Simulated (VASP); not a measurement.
# SrCd (Pm-3m) in VASP: further runs

Runs on SrCd. Level: r2SCAN. Tasks: relaxation of the atoms.

Program: VASP 6.6.1. These are calculated values, not measurements. Logs are shortened: lines on timing, memory, paths and dates and some standing lists are left out, and cuts for length are marked.

## 1. The cell of the first run

Symmetry: Pm-3m, No. 221, cubic system. The conventional cell has a = 4.090 Å, b = 4.090 Å, c = 4.090 Å, α = 90.00°, β = 90.00°, γ = 90.00°. Sr (site symmetry m-3m) has 8 Cd at 3.54 Å and 6 Sr at 4.09 Å within 4.7 Å. Cd (site symmetry m-3m) has 8 Sr at 3.54 Å and 6 Cd at 4.09 Å within 4.7 Å.

## 2. Relaxation of the atoms, r2SCAN

File POSCAR:

```
SrCd
1.0
    4.0896455900      0.0000000000      0.0000000000
    0.0000000000      4.0896455900      0.0000000000
    0.0000000000      0.0000000000      4.0896455900
Sr Cd
1 1
Direct
    0.5000000000      0.5000000000      0.5000000000
    0.0000000000      0.0000000000      0.0000000000
```

File INCAR.step1:

```
SYSTEM = SrCd
PREC = Accurate ; ENCUT = 520
ISMEAR = -1 ; SIGMA = 0.1
LREAL = .FALSE. ; LASPH = .TRUE.
NELM = 80 ; GGA = PE
ALGO = Normal ; EDIFF = 1E-4
LWAVE = .TRUE. ; LCHARG = .FALSE.
```

File INCAR.step2:

```
SYSTEM = SrCd
PREC = Accurate ; ENCUT = 520
EDIFF = 1E-6 ; ISMEAR = -1
SIGMA = 0.1 ; LREAL = .FALSE.
LASPH = .TRUE. ; NELM = 80
ALGO = Normal ; ISIF = 2
LWAVE = .FALSE. ; LCHARG = .FALSE.
METAGGA = R2SCAN ; LMIXTAU = .TRUE.
IBRION = 2 ; NSW = 50
EDIFFG = -0.01 ; ISTART = 1
```

File KPOINTS:

```
Automatic mesh
0
G
  8 8 8
  0 0 0
```

Potentials or basis: VASP PAW PBE potentials, release 64 (Sr_sv, Cd).

Launch:

```bash
> cat potpaw_PBE.64/Sr_sv/POTCAR potpaw_PBE.64/Cd/POTCAR > POTCAR
> cp INCAR.step1 INCAR
> mpirun -np 1 vasp_std > vasp.out
> cp INCAR.step2 INCAR
> mpirun -np 1 vasp_std > vasp.out
```

OUTCAR:

```text
SYSTEM = SrCd
   PREC = Accurate
   ENCUT = 520
   EDIFF = 1E-6
   ISMEAR = -1
   LREAL = .FALSE.
   LASPH = .TRUE.
   NELM = 80
   ISIF = 2
   METAGGA = R2SCAN
   IBRION = 2
   NSW = 50
   EDIFFG = -0.01
   ISTART = 1

 ion  position               nearest neighbor table
   1  0.500  0.500  0.500-   2 3.54   2 3.54   2 3.54   2 3.54   2 3.54   2 3.54   2 3.54   2 3.54

   2  0.000  0.000  0.000-   1 3.54   1 3.54   1 3.54   1 3.54   1 3.54   1 3.54   1 3.54   1 3.54

  LATTYP: Found a simple cubic cell.
 ALAT       =     4.0896455900

  Lattice vectors:

 A1 = (   4.0896455900,   0.0000000000,   0.0000000000)
 A2 = (   0.0000000000,   4.0896455900,   0.0000000000)
 A3 = (   0.0000000000,   0.0000000000,   4.0896455900)

Analysis of symmetry for initial positions (statically):
=====================================================================
 Subroutine PRICEL returns:
 Original cell was already a primitive cell.

 Routine SETGRP: Setting up the symmetry group for a
 simple cubic supercell.

 Subroutine GETGRP returns: Found 48 space group operations
 (whereof 48 operations were pure point group operations)
 out of a pool of 48 trial point group operations.

The static configuration has the point symmetry O_h .

Analysis of symmetry for dynamics (positions and initial velocities):
=====================================================================
 Subroutine PRICEL returns:
 Original cell was already a primitive cell.

 Routine SETGRP: Setting up the symmetry group for a
 simple cubic supercell.

 Subroutine GETGRP returns: Found 48 space group operations
 (whereof 48 operations were pure point group operations)
 out of a pool of 48 trial point group operations.

The dynamic configuration has the point symmetry O_h .

 Subroutine INISYM returns: Found 48 space group operations
 (whereof 48 operations are pure point group operations),
 and found     1 'primitive' translations

----------------------------------------------------------------------------------------

                                     Primitive cell

  volume of cell :      68.4001

  direct lattice vectors                    reciprocal lattice vectors
     4.089645590  0.000000000  0.000000000     0.244519966  0.000000000  0.000000000
     0.000000000  4.089645590  0.000000000     0.000000000  0.244519966  0.000000000
     0.000000000  0.000000000  4.089645590     0.000000000  0.000000000  0.244519966

  length of vectors
     4.089645590  4.089645590  4.089645590     0.244519966  0.244519966  0.244519966

  position of ions in fractional coordinates (direct lattice)
     0.500000000  0.500000000  0.500000000
     0.000000000  0.000000000  0.000000000

  ion indices of the primitive-cell ions
   primitive index   ion index
                 1           1
                 2           2

----------------------------------------------------------------------------------------

 KPOINTS: Automatic mesh

Automatic generation of k-mesh.
 Grid dimensions read from file:
 generate k-points for:    8    8    8

 Generating k-lattice:

  Cartesian coordinates                     Fractional coordinates (reciprocal lattice)
     0.030564996  0.000000000  0.000000000     0.125000000  0.000000000  0.000000000
     0.000000000  0.030564996  0.000000000     0.000000000  0.125000000  0.000000000
     0.000000000  0.000000000  0.030564996     0.000000000  0.000000000  0.125000000

  Length of vectors
     0.030564996  0.030564996  0.030564996

  Shift w.r.t. Gamma in fractional coordinates (k-lattice)
     0.000000000  0.000000000  0.000000000

 Subroutine IBZKPT returns following result:
 ===========================================

 Found     35 irreducible k-points:

 Following reciprocal coordinates:
            Coordinates               Weight
  0.000000  0.000000  0.000000      1.000000
  0.125000  0.000000  0.000000      6.000000
  0.250000  0.000000  0.000000      6.000000
  0.375000  0.000000  0.000000      6.000000
  0.500000  0.000000  0.000000      3.000000
  0.125000  0.125000  0.000000     12.000000
[... 16 lines left out ...]
  0.375000  0.375000  0.125000     24.000000
  0.500000  0.375000  0.125000     24.000000
 [... further k-points ...]
   k-points           NKPTS =     35   k-points in BZ     NKDIM =     35   number of bands    NBANDS=     15
   number of dos      NEDOS =    301   number of ions     NIONS =      2
   total plane-waves  NPLWV =  27000
   dimension x,y,z NGX =    30 NGY =   30 NGZ =   30
   dimension x,y,z NGXF=    60 NGYF=   60 NGZF=   60
   ions per type =               1   1
   NGX,Y,Z   is equivalent  to a cutoff of  12.20, 12.20, 12.20 a.u.
   NGXF,Y,Z  is equivalent  to a cutoff of  24.39, 24.39, 24.39 a.u.
 SYSTEM =  SrCd
   PREC   = accura    normal or accurate (medium, high low for compatibility)
   ISTART =      1    job   : 0-new  1-cont  2-samecut
   ICHARG =      0    charge: 1-file 2-atom 10-const
   ISPIN  =      1    spin polarized calculation?
   LNONCOLLINEAR =      F non collinear calculations
   LSORBIT =      F    spin-orbit coupling
   LASPH  =      T    aspherical Exc in radial PAW
   ENCUT  =  520.0 eV  38.22 Ry    6.18 a.u.   7.60  7.60  7.60*2*pi/ulx,y,z
   NELM   =     80;   NELMIN=  2; NELMDL=  0     # of ELM steps
   EDIFF  = 0.1E-05   stopping-criterion for ELM
   LREAL  =      F    real-space projection
   EDIFFG = -.1E-01   stopping-criterion for IOM
   NSW    =     50    number of steps for IOM
   IBRION =      2    ionic relax: 0-MD 1-quasi-New 2-CG
   NFREE  =      1    steps in history (QN), initial steepest desc. (CG)
   ISIF   =      2    stress and relaxation
   ISYM   =      2    0-nonsym 1-usesym 2-fastsym
   POTIM  = 0.5000    time-step for ionic-motion
   TEBEG  =    0.0;   TEEND  =   0.0 temperature during run
   PSTRESS=    0.0 pullay stress
   NELECT =      22.0000    total number of electrons
   NUPDOWN=      -1.0000    fix difference up-down
   EMIN   =  10.00;   EMAX   =-10.00  energy-range for DOS
   EFERMI =   0.00;   METHOD = LEGACY
   ISMEAR =    -1;   SIGMA  =   0.10  broadening in eV -4-tet -1-fermi 0-gaus
   EFERMI_NEDOS =   21; number of points for ismear=-14 and -15
   IALGO  =     38    algorithm
   IMIX   =      4    mixing-type and parameters
     AMIX     =   0.40;   BMIX     =  1.00
     AMIX_MAG =   1.60;   BMIX_MAG =  1.00
  volume/ion in A,a.u.               =      34.20       230.79
  Fermi-wavevector in a.u.,A,eV,Ry     =   1.121666  2.119641 17.117947  1.258134
  Thomas-Fermi vector in A             =   2.258321
   LORBIT       =      0    0 simple, 1 ext, 2 COOP (PROOUT), +10 PAW based schemes
   METAGGA = R2SCAN    functional components
   LHFCALC =     F    Hartree Fock is set to
   AEXX    =    0.0000 exact exchange contribution
   IVDW    =     0    specifies the selected vdW correction
   LEPSILON=     F    determine dielectric tensor
   LRPA    =     F    only Hartree local field effects (RPA)
 conjugate gradient relaxation of ions
 non-spin polarized calculation
  energy-cutoff  :      520.00
  volume of cell :       68.40
 maximum number of plane-waves:      1856
   NGX = 15   NGY = 15   NGZ = 15

 number of electron      21.9999993 magnetization

 Free energy of the ion-electron system (eV)
  ---------------------------------------------------
  ext. energy  EPLUGINS =         0.00000000
  ---------------------------------------------------
  free energy    TOTEN  =       -35.91241916 eV

  energy without entropy =      -35.86215954  energy(sigma->0) =      -35.88728935

 E-fermi :   2.0161     XC(G=0):  -9.4413

 val. band max:        1.9800285424   @ k =   0.3750   0.3750   0.1250
 cond. band min:       2.0450736225   @ k =   0.3750   0.3750   0.0000
 fundamental gap:      0.0650450801
 Fermi energy:         2.0160505931

 k-point     1 :       0.0000    0.0000    0.0000
  band No.  band energies     occupation
      1     -35.3878      2.00000
      2     -16.7091      2.00000
      3     -16.7091      2.00000
      4     -16.7091      2.00000
      5      -6.9631      2.00000
      6      -6.9631      2.00000
      7      -6.8280      2.00000
      8      -6.8280      2.00000
      9      -6.8280      2.00000
     10      -3.8993      2.00000
     11       3.6089      0.00000
     12       3.6089      0.00000
     13       6.0123      0.00000
     14       6.0123      0.00000
     15       6.0123      0.00000

 k-point     2 :       0.1250    0.0000    0.0000
  band No.  band energies     occupation
      1     -35.3865      2.00000
      2     -16.7357      2.00000
      3     -16.7070      2.00000
      4     -16.7070      2.00000
      5      -6.9597      2.00000
      6      -6.9400      2.00000
      7      -6.8329      2.00000
      8      -6.8329      2.00000
      9      -6.8265      2.00000
     10      -3.7233      2.00000
     11       3.1971      0.00001
     12       3.6694      0.00000
     13       5.6000      0.00000
     14       5.6000      0.00000
     15       5.8065      0.00000

 k-point     3 :       0.2500    0.0000    0.0000
  band No.  band energies     occupation
      1     -35.3833      2.00000
      2     -16.7991      2.00000
      3     -16.7021      2.00000
      4     -16.7021      2.00000
      5      -6.9516      2.00000
      6      -6.8847      2.00000
      7      -6.8448      2.00000
      8      -6.8448      2.00000
      9      -6.8231      2.00000
     10      -3.2122      2.00000
     11       1.9522      1.30903
     12       3.8293      0.00000
     13       5.0004      0.00000
     14       5.0004      0.00000
     15       6.2296      0.00000
[... 343 lines left out ...]
 k-point    23 :       0.3750    0.3750    0.1250
  band No.  band energies     occupation
      1     -35.3715      2.00000
      2     -16.8359      2.00000
      3     -16.8320      2.00000
      4     -16.7061      2.00000
      5      -6.9343      2.00000
      6      -6.8811      2.00000
      7      -6.8752      2.00000
      8      -6.8658      2.00000
      9      -6.7445      2.00000
     10      -1.4472      2.00000
     11       1.6118      1.96548
     12       1.9800      1.17819
     13       4.3397      0.00000
     14       5.1362      0.00000
     15       6.0882      0.00000

 k-point    24 :       0.5000    0.3750    0.1250
  band No.  band energies     occupation
      1     -35.3703      2.00000
      2     -16.8574      2.00000
      3     -16.8300      2.00000
      4     -16.7035      2.00000
      5      -6.9459      2.00000
      6      -6.8861      2.00000
      7      -6.8805      2.00000
      8      -6.8621      2.00000
      9      -6.7246      2.00000
     10      -1.1977      2.00000
     11       1.3201      1.99810
     12       2.1202      0.52165
     13       4.0937      0.00000
     14       5.4918      0.00000
     15       6.0506      0.00000

 [... further k-points ...]

------------------------ aborting loop because EDIFF is reached ----------------------------------------

  FORCE on cell =-STRESS in cart. coord.  units (eV):
  Direction    XX          YY          ZZ          XY          YZ          ZX
  --------------------------------------------------------------------------------------
  -------------------------------------------------------------------------------------
  Total       -0.3937302     -0.3937302     -0.3937302      0.0000000     -0.0000000      0.0000000
  in kB       -9.2225771     -9.2225771     -9.2225771      0.0000000     -0.0000000      0.0000000
  external PRESSURE =      -9.2225771 kB  Pullay stress =       0.0000000 kB

 VOLUME and BASIS-vectors are now :
 -----------------------------------------------------------------------------
  energy-cutoff  :      520.00
  volume of cell :       68.40
      direct lattice vectors                 reciprocal lattice vectors
     4.089645590  0.000000000  0.000000000     0.244519966  0.000000000  0.000000000
     0.000000000  4.089645590  0.000000000     0.000000000  0.244519966  0.000000000
     0.000000000  0.000000000  4.089645590     0.000000000  0.000000000  0.244519966

 POSITION                                       TOTAL-FORCE (eV/Angst)
 -----------------------------------------------------------------------------------
      2.04482      2.04482      2.04482         0.000000      0.000000      0.000000
      0.00000      0.00000      0.00000         0.000000      0.000000      0.000000
 -----------------------------------------------------------------------------------
    total drift:                                0.000000      0.000000     -0.000000

  FREE ENERGIE OF THE ION-ELECTRON SYSTEM (eV)
  ---------------------------------------------------
  free  energy   TOTEN  =       -35.9124191565 eV

  energy  without entropy=      -35.8621595367  energy(sigma->0) =      -35.88728935

 reached required accuracy - stopping structural energy minimisation
```

Wall time 1.9 min (1 thread of Intel Xeon 8259CL, shared host); peak memory 0.2 GiB.

What came out:

```
Free energy             : -35.9124 eV
Pressure after relaxing : -0.9 GPa
Band gap on the k mesh  : zero (bands 11 and 12 overlap by 2.35 eV)
```

Final structure:
```xyz
2
Lattice="4.0896 0.0000 0.0000 0.0000 4.0896 0.0000 0.0000 0.0000 4.0896" Properties=species:S:1:pos:R:3 pbc="T T T"
Sr    2.0448    2.0448    2.0448
Cd    0.0000    0.0000    0.0000
```

Levels at points of the mesh, in eV from the Fermi level:
```tsv
k point	band 8	band 9	band 10	band 11	band 12	band 13	band 14	band 15
(0.00, 0.00, 0.00)	-8.84	-8.84	-5.92	1.59	1.59	4.00	4.00	4.00
(0.50, 0.00, 0.00)	-8.83	-8.82	-3.82	-2.36	2.09	2.42	2.42	5.45
(0.50, 0.50, 0.00)	-8.90	-8.72	-3.20	-0.16	-0.16	1.38	4.03	4.03
(0.50, 0.50, 0.50)	-8.72	-8.72	-0.85	-0.75	-0.75	-0.75	4.69	4.69
```

Caveat: the relaxation stopped at its first step, so nothing moved; the PAW data sets were made with another functional, which shifts forces and pressure a little.

[end of part 1 of 2]

The gap in the log of VASP goes by the Fermi energy; the results here count the filled bands.